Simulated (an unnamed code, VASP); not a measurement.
# CsCl: VASP beside the unnamed code

Aim: how closely do two programs agree when they are given the same cell, functional and k mesh?

Program: the unnamed code. Level of theory: plane waves, with VASP 6.6.1 beside it; single point at PBEsol. Results are calculated unless marked as measured.

### Step 1. The structure

It takes space group Pm-3m (No. 221, cubic). Conventional cell: a = 4.123 Å, b = 4.123 Å, c = 4.123 Å, α = 90.00°, β = 90.00°, γ = 90.00°. Nearest to Cs lie 8 Cl at 3.57 Å. Nearest to Cl lie 8 Cs at 3.57 Å. Farther neighbours and most contacts between anions are not listed.

Structure file:

```cif
data_structure
_symmetry_space_group_name_H-M 'P 1'
_symmetry_Int_Tables_number 1
_cell_length_a 4.1230
_cell_length_b 4.1230
_cell_length_c 4.1230
_cell_angle_alpha 90.000
_cell_angle_beta 90.000
_cell_angle_gamma 90.000
_cell_volume 70.09
loop_
_atom_site_label
_atom_site_type_symbol
_atom_site_fract_x
_atom_site_fract_y
_atom_site_fract_z
_atom_site_occupancy
Cs1 Cs 0.00000 0.00000 0.00000 1
Cl2 Cl 0.50000 0.50000 0.50000 1
```

### Step 2. VASP: single point, PBEsol

With cell and atoms fixed, the geometry can't cause a difference; cores, projectors, grids and the points listed under the comparison can.

Lines of VASP's logs that name or quote its potential files are left out.

Contents of INCAR:

```
SYSTEM = CsCl
PREC = Accurate
ENCUT = 400
EDIFF = 1E-05
NELM = 100
ISMEAR = 0
SIGMA = 0.05
LREAL = .FALSE.
ALGO = Normal
GGA = PS
NBANDS = 14
LORBIT = 11
LWAVE = .FALSE.
LCHARG = .FALSE.
KPAR = 4
```

Contents of POSCAR:

```
CsCl
1.0
    4.1230000000      0.0000000000      0.0000000000
    0.0000000000      4.1230000000      0.0000000000
    0.0000000000      0.0000000000      4.1230000000
Cs Cl
1 1
Direct
    0.0000000000      0.0000000000      0.0000000000
    0.5000000000      0.5000000000      0.5000000000
```

Contents of KPOINTS:

```
Automatic mesh
0
Gamma
6 6 6
0 0 0
```

Potentials, in the order of the species: Cs_sv and Cl (PBE family, release 64).

Run with:

```bash
mpirun -np 4 vasp_std
```

Numbers of over 12 decimals in the logs are rounded to 6 here.

What it wrote:

```text
[banner, memory and clock lines left out]
running    4 mpi-ranks, on    1 nodes
 distrk:  each k-point on    1 cores,    4 groups
 distr:  one band on    1 cores,    1 groups

 POSCAR found type information on POSCAR CsCl
 POSCAR found :  2 types and       2 ions
|                                                                             |
|               ----> ADVICE to this user running VASP <----                  |
|                                                                             |
|     You enforced a specific xc type in the INCAR file but a different       |
|     [... a line on the potential file left out ...]
|     I HOPE YOU KNOW WHAT YOU ARE DOING!                                     |
|                                                                             |

 LDA part: xc-table for (Slater+PW92), standard interpolation
 POSCAR, INCAR and KPOINTS ok, starting setup
 FFT: planning ... GRIDC
 FFT: planning ... GRID_SOFT
 FFT: planning ... GRID
 WAVECAR not read
 entering main loop
       N       E                     dE             d eps       ncg     rms          rms(c)
DAV:   1     0.796200071213E+02    0.79620E+02   -0.58559E+03   560   0.797E+02
DAV:   2    -0.138581221545E+01   -0.81006E+02   -0.74870E+02   824   0.156E+02
DAV:   3    -0.715097084634E+01   -0.57652E+01   -0.57411E+01   722   0.449E+01
DAV:   4    -0.720204355494E+01   -0.51073E-01   -0.51066E-01   668   0.529E+00
DAV:   5    -0.720263324676E+01   -0.58969E-03   -0.58969E-03   716   0.565E-01    0.210E+00
DAV:   6    -0.688416507099E+01    0.31847E+00   -0.36369E-01   668   0.364E+00    0.142E+00
DAV:   7    -0.684314072186E+01    0.41024E-01   -0.11715E-01   686   0.196E+00    0.909E-01
DAV:   8    -0.684168099314E+01    0.14597E-02   -0.14649E-02   644   0.790E-01    0.158E-01
DAV:   9    -0.684157239505E+01    0.10860E-03   -0.20428E-03   698   0.268E-01    0.860E-02
DAV:  10    -0.684166661049E+01   -0.94215E-04   -0.24156E-04   620   0.113E-01    0.122E-02
DAV:  11    -0.684167530783E+01   -0.86973E-05   -0.24198E-05   666   0.324E-02
   1 F= -.68416753E+01 E0= -.68416753E+01  d E =-.112217E-19
```

Parts of OUTCAR (step 2):

```text
ion  position               nearest neighbor table
   1  0.000  0.000  0.000-
   2  0.500  0.500  0.500-

  LATTYP: Found a simple cubic cell.
 ALAT       =     4.1230000000

 Subroutine GETGRP returns: Found 48 space group operations
 (whereof 48 operations were pure point group operations)

The static configuration has the point symmetry O_h .

 Found     20 irreducible k-points:

   k-points           NKPTS =     20   k-points in BZ     NKDIM =     20   number of bands    NBANDS=     14

   dimension x,y,z NGX =    28 NGY =   28 NGZ =   28
   dimension x,y,z NGXF=    56 NGYF=   56 NGZF=   56

   ENCUT  =  400.0 eV  29.40 Ry    5.42 a.u.   6.72  6.72  6.72*2*pi/ulx,y,z

   NELECT =      16.0000    total number of electrons

 k-points in reciprocal lattice and weights: Automatic mesh
   0.00000000  0.00000000  0.00000000       0.005
   0.16666667  0.00000000  0.00000000       0.028
   0.33333333  0.00000000  0.00000000       0.028
   0.50000000  0.00000000  0.00000000       0.014
   0.16666667  0.16666667  0.00000000       0.056
   0.33333333  0.16666667  0.00000000       0.111
   0.50000000  0.16666667  0.00000000       0.056
   0.33333333  0.33333333  0.00000000       0.056
   0.50000000  0.33333333  0.00000000       0.056
[...]
0.50000000  0.50000000  0.33333333       0.028
   0.50000000  0.50000000  0.50000000       0.005

 average (electrostatic) potential at core
       1 -49.1030       2 -93.1680

 E-fermi :  -0.1045

 k-point     1 :       0.0000    0.0000    0.0000
  band No.  band energies     occupation
    ...
      4      -6.2501      2.00000
      5      -6.2501      2.00000
      6      -0.4131      2.00000
      7      -0.4131      2.00000
      8      -0.4131      2.00000
      9       4.6352      0.00000
     10       4.8517      0.00000
     11       4.8517      0.00000
     12       9.5882      0.00000
     13       9.5882      0.00000
    ...

 k-point     2 :       0.1667    0.0000    0.0000
  band No.  band energies     occupation
    ...
      4      -6.2146      2.00000
      5      -6.2146      2.00000
      6      -0.7766      2.00000
      7      -0.4718      2.00000
      8      -0.4718      2.00000
      9       5.0395      0.00000
     10       5.2611      0.00000
     11       5.5242      0.00000
     12       9.3604      0.00000
     13       9.3604      0.00000
    ...

 k-point     3 :       0.3333    0.0000    0.0000
  band No.  band energies     occupation
    ...
      4      -6.1412      2.00000
      5      -6.1412      2.00000
      6      -1.3701      2.00000
      7      -0.5943      2.00000
      8      -0.5943      2.00000
      9       5.5309      0.00000
     10       6.4268      0.00000
     11       7.2055      0.00000
     12       9.0934      0.00000
     13       9.0934      0.00000
    ...

  Total       -0.2683118     -0.2683118     -0.2683118      0.0000000      0.0000000     -0.0000000
  in kB       -6.1335285     -6.1335285     -6.1335285      0.0000000      0.0000000     -0.0000000
  external PRESSURE =      -6.1335285 kB  Pullay stress =       0.0000000 kB

  energy-cutoff  :      400.00
  volume of cell :       70.09
      direct lattice vectors                 reciprocal lattice vectors
     4.123000000  0.000000000  0.000000000     0.242541838  0.000000000  0.000000000
     0.000000000  4.123000000  0.000000000     0.000000000  0.242541838  0.000000000
     0.000000000  0.000000000  4.123000000     0.000000000  0.000000000  0.242541838

 POSITION                                       TOTAL-FORCE (eV/Angst)
 -----------------------------------------------------------------------------------
      0.00000      0.00000      0.00000         0.000000      0.000000      0.000000
      2.06150      2.06150      2.06150         0.000000      0.000000      0.000000
 -----------------------------------------------------------------------------------
    total drift:                                0.000000      0.000000      0.000000

  FREE ENERGIE OF THE ION-ELECTRON SYSTEM (eV)
  ---------------------------------------------------
  free  energy   TOTEN  =        -6.8416753078 eV

  energy  without entropy=       -6.8416753078  energy(sigma->0) =       -6.84167531

 total charge
# of ion       s       p       d       tot
------------------------------------------
    1        1.852   4.692   0.031   6.575
    2        1.581   3.515   0.000   5.096
--------------------------------------------------
tot          3.433   8.207   0.031  11.671

[... 3 further parts left out ...]
```

The run ends at a pressure of -0.61 GPa.

### Step 3. The unnamed code: single point, PBEsol

The unnamed code runs on its default PAW (the set named soft_2) files.

The same cell, functional, mesh and smearing now go to the unnamed code, which takes its cutoff from its data sets.

Contents of input.yaml:

```yaml
crystal:
  lattice:
    - [4.123, 0.0, 0.0]
    - [0.0, 4.123, 0.0]
    - [0.0, 0.0, 4.123]
  atoms:
    - { symbol: Cs, position: [0.0, 0.0, 0.0] }
    - { symbol: Cl, position: [0.5, 0.5, 0.5] }
hamiltonian:
  xc: pbesol
  pseudopotentials: { kind: paw }
kpoints:
  mp_grid: { grid: [6, 6, 6] }
scf:
  occupations: { method: gaussian, width: 0.05 }
  n_extra_bands: 4
output:
  forces: true
  stress: true
  eigenvalues: true
```

Run with:

```bash
dft run input.yaml --threads 2 --pin off --max-ram 4608MiB --backend cpu --events-out ev --progress --plain --runs-dir out
```

What it wrote:

```text
scf.n_extra_bands = 4 over 8 filled bands (N_el = 16.0): the run solves 12 bands
Engine: dft, x86_64-unknown-linux-gnu
Pseudopotentials: kind: paw
Pseudopotential: Cs, paw, valence charge 9, recommended cutoff 420 eV (normal), Cs.paw
Pseudopotential: Cl, paw, valence charge 7, recommended cutoff 420 eV (normal), Cl.paw
Functional definition: PBEsol
  exchange = pbesol_x
  correlation = pbesol_c
Crystal: 2 atoms, lattice volume = 70.087 Å³
Basis set: ecut = 420 eV, 1357 PW (Γ), exchange–correlation on 60×60×60 points (8 copies of the dense FFT grid, shifted against one another)
Bands: 12, of which v1, the nominal top of the filled ones, is band 8 counted from 1 (7 counted from 0)
Symmetry: 48 space group operations
Space group: Pm-3m (ITA 221), of the structure as read, at distance tolerance 4.1e-5 Å
k-points: 20 of 216
Non-local potential: Cs, projectors of the file, l = 0: 3, l = 1: 2, l = 2: 2, l = 3: 2
Non-local potential: Cl, projectors of the file, l = 0: 2, l = 1: 2, l = 2: 2
PAW form: soft (Blöchl's): semilocal exchange-correlation on the pseudo side does not see the compensation charge
PAW frozen core: Cs, regenerated for the run's functional, and the local potential with it (the file was generated under x = pbe(κ = 0.804, μ = 0.219515), c = pbe(β = 0.066725))
PAW frozen core: Cl, regenerated for the run's functional, and the local potential with it (the file was generated under x = pbe(κ = 0.804, μ = 0.219515), c = pbe(β = 0.066725))
PAW one-centre angular grid: Cs, 194 points (default); XC on 64 Gauss nodes
PAW one-centre angular grid: Cl, 110 points (default); XC on 64 Gauss nodes
Initial density: superposition of atomic densities (neutral atoms: chi_scale 0, normalization atom), corrected by the library's trained network
Initial wavefunctions: pseudopotential atomic-orbital guess
Functional: x = pbesol(κ = 0.804, μ = 0.123457), c = pbesol(β = 0.046)
SCF iter   1: F=—  HF=-6650.519039 eV  |F-HF|=—  |Δ(HF+E_count)|=         —  Δρ=3.30e-3  dr2=1.26e-2  ethr=1.77e-3  ⟨swp⟩=7.5  Hψ=1641  notcnv=0
preconditioner: auto → none  [insulator: Δε(μ)=4.979 eV  Ē_g=11.985 eV  σ=0.050 eV  W_gap=1.00  n_scr=6 (ndim 8)  ℏωp=16.6 eV  f_vac=0.000  D(μ)=0.00/eV (n_scr^D=0)  ε∞_Penn≈2.9]
SCF iter   2: F=—  HF=-6650.515999 eV  |F-HF|=—  |Δ(HF+E_count)|=   3.04e-3  Δρ=1.10e-3  dr2=6.35e-4  ethr=7.86e-5  ⟨swp⟩=2.0  Hψ=617  notcnv=0
SCF iter   3: F=—  HF=-6650.515972 eV  |F-HF|=—  |Δ(HF+E_count)|=   2.72e-5  Δρ=4.86e-4  dr2=1.22e-4  ethr=3.97e-6  ⟨swp⟩=2.2  Hψ=345  notcnv=0
SCF iter   4: F=—  HF=-6650.516028 eV  |F-HF|=—  |Δ(HF+E_count)|=   5.60e-5  Δρ=1.10e-4  dr2=6.18e-6  ethr=7.63e-7  ⟨swp⟩=2.0  Hψ=380  notcnv=0
SCF iter   5: F=—  HF=-6650.516032 eV  |F-HF|=—  |Δ(HF+E_count)|=   4.09e-6  Δρ=1.24e-5  dr2=7.30e-8  ethr=3.87e-8  ⟨swp⟩=2.5  Hψ=411  notcnv=0
SCF iter   6: F=-6650.516032 eV  HF=-6650.516032 eV  |F-HF|=2.67e-10  |Δ(HF+E_count)|=   1.04e-7  Δρ=1.26e-6  dr2=2.09e-9  ethr=4.56e-10  ⟨swp⟩=3.1  Hψ=974  notcnv=0
SCF 1 converged in 6 iterations: F = -6650.516032 eV  dr2 = 2.09e-9
  greatest PAW one-centre occupation: 0.926 electrons in one spin orbital (limit 2), on the Cs atom at site 0 (counted from 0), in its partial waves of l = 0
SCF converged after 6 iterations
Free energy (F): -6650.516032 eV
Harris-Foulkes:  -6650.516032 eV  (|F-HF|=2.67e-10)
Internal energy: -6650.516032 eV  (E = F + TS)
E sigma→0 (E₀):  -6650.516032 eV
Fermi energy:    5.444287 eV
--- Per-component energies (eV) ---
  E_band       = -55.563549
  E_kinetic    = 303.766461
  E_local      = -426.635756  (includes V_loc(G=0)·N_el)
  E_nonlocal   = 60.048884
  E_hartree    = 137.486488
  E_xc         = -279.550917
  E_vxc        = -248.691599  (∫ρ·V_xc dr)
  E_paw        = -5625.300044  (= ΣΔE_a)
  E_vpaw       = -19.025482  (= ΣTr[D̂ρ^β])
  E_aug_tail   = 0.000093  (compensation charges beyond the density's cutoff)
  E_ewald      = -820.553834
  E_core_change = 0.222592  (= ΣΔE_core)
  E_smearing   = -0.000000  (= −TS)
  E_closure    = 0.000000  (closes the sum)
  Σ components = -6650.516032   (vs F -6650.516032, Δ=0.00e0)
--- Forces (eV/Å), atoms counted from 1 ---
  atom   1  Cs    -0.00000000     0.00000000     0.00000000
  atom   2  Cl     0.00000000    -0.00000000     0.00000000
  max |Σ_I F_I| component: 7.56e-31 eV/Å
--- Stress (GPa, compression-positive) ---
       -0.666490      -0.000000       0.000000
        0.000000      -0.666490       0.000000
       -0.000000       0.000000      -0.666490
  P = ⅓ Tr σ = -0.6665 GPa (-6.665 kbar)
--- Band table (eV; the first three rows and the last of 20) ---
  k-point 0: bands = [... 4 lower, -2.9094, 2.9145, 2.9145, 2.9145, 7.9735, 8.1901, 8.1901, 12.9072]
  k-point 1: bands = [... 4 lower, -2.8738, 2.5530, 2.8571, 2.8571, 8.3753, 8.5979, 8.8534, 12.6599]
  k-point 2: bands = [... 4 lower, -2.8002, 1.9626, 2.7371, 2.7371, 8.8648, 9.7591, 10.5280, 12.4069]
  k-point 19: bands = [... 4 lower, -3.4526, 1.7902, 1.7902, 1.7902, 11.3366, 11.3366, 11.3366, 13.1963]
```

Run time: 0.71 s. Hardware: 2 threads of AMD EPYC 7B13 (Zen 3), shared host; peak memory 0.35 GiB.

The run ends at a pressure of -0.67 GPa.

### Step 4. Comparison

Known differences besides the PAW data sets themselves: the cutoff is 420 eV in the unnamed code and 400 eV in VASP; the unnamed code makes its cores anew for this functional, VASP keeps those of its PBE data sets; VASP leaves aspherical gradient terms in its spheres out (LASPH is not set), the unnamed code keeps them. Total energies have different zeros and are not compared.

Compared:

```
              quantity  unnamed  VASP  difference
        pressure (GPa)   -0.67  -0.61       -0.05
gap on the k mesh (eV)   5.059  5.048      +0.011
```

### Step 5. Outcome

- difference in gap on the k mesh (single point, PBEsol): 0.011 eV

The difference in gap on the k mesh is 0.011 eV (single point, PBEsol), within the 0.08 eV picked in this series as the mark of a large difference. Differences of this kind measure data sets and numerical settings, not the functional's error against experiment.

[Lines on the potential files, build, host, timing and source positions are cut from VASP's logs without a mark.]

[Logs are printed without paths, hosts, clocks, repeated set-up lines and the standing remarks that a program may print on its own settings, such as how far it seeks lower states.]

[Hosts, paths, dates, database ids (printed as entryN), source tags and the programs' standing remarks are cut or masked in the printed files.]
